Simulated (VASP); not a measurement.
Wanted: the native input for a VASP 6.6.1 run.

```yaml
Task: relaxation of cell and atoms
Functional: HSE06
Potentials_or_basis: VASP PAW PBE potentials, release 64 (Sn_d, As)
Cutoff: 520 eV
k_mesh: 6 × 6 × 6
Occupations: gaussian, width 0.02 eV
Spin: no spin polarisation
Grid_for_exact_exchange_PRECFOCK: Fast
Screening_parameter: 0.2 1/A
Further_INCAR_settings: ALGO = Normal; EDIFF = 1e-07; IBRION = 2; EDIFFG = -0.01; NSW = 80; ISIF = 3
```

Crystal: SnAs.

```xyz
2
Lattice="0.0000 2.8593 2.8593 2.8593 0.0000 2.8593 2.8593 2.8593 0.0000" Properties=species:S:1:pos:R:3 pbc="T T T"
Sn    0.0000    0.0000    0.0000
As    2.8593    2.8593    2.8593
```

These files were run (other wordings do the same):

POSCAR

```
SnAs                                    
1.0
    0.0000000000      2.8592580967      2.8592580967
    2.8592580967      0.0000000000      2.8592580967
    2.8592580967      2.8592580967      0.0000000000
  Sn              As            
     1     1
Direct
     0.0000000000000000    0.0000000000000000    0.0000000000000000
     0.5000000000000000    0.5000000000000000    0.5000000000000000
```

INCAR.step1

```
  PREC = Accurate
  ENCUT = 520
  EDIFF = 1E-5
  ISMEAR = 0
  SIGMA = 0.02
  LREAL = F
  LASPH = T
  NELM = 60
  ALGO = Normal
  LWAVE = T
  LCHARG = F
  KPAR = 4
  GGA = PE
```

INCAR.step2

```
  PREC = Accurate
  ENCUT = 520
  EDIFF = 1E-7
  ISMEAR = 0
  SIGMA = 0.02
  LREAL = F
  LASPH = T
  NELM = 60
  ALGO = Normal
  ISIF = 3
  LWAVE = F
  LCHARG = F
  GGA = PE
  LHFCALC = T
  HFSCREEN = 0.2
  PRECFOCK = Fast
  IBRION = 2
  NSW = 80
  EDIFFG = -0.01
  KPAR = 4
  ISTART = 1
```

KPOINTS

```
Automatic mesh
0
Gamma
  6 6 6
```

Potentials or basis: VASP PAW PBE potentials, release 64 (Sn_d, As).

Command:

```sh
$ cat potpaw_PBE.64/Sn_d/POTCAR potpaw_PBE.64/As/POTCAR > POTCAR
$ cp INCAR.step1 INCAR
$ mpirun -np 4 vasp_std > vasp.out
$ cp INCAR.step2 INCAR
$ mpirun -np 4 vasp_std > vasp.out
```

It gave:

| Quantity | Value |
| --- | --- |
| Pressure after relaxing | 0.0 GPa |
| Band gap on the k mesh | none (metal or under the smearing width) |

Caveat: the relaxation stopped at its first step, so nothing moved; the PAW data sets were made with another functional, which shifts forces and pressure a little.

Wall time 3.4 min on 4 MPI ranks on Intel(R) Xeon(R) 6975P-C (Granite Rapids) (shared host), peak memory 0.27 GiB a rank.
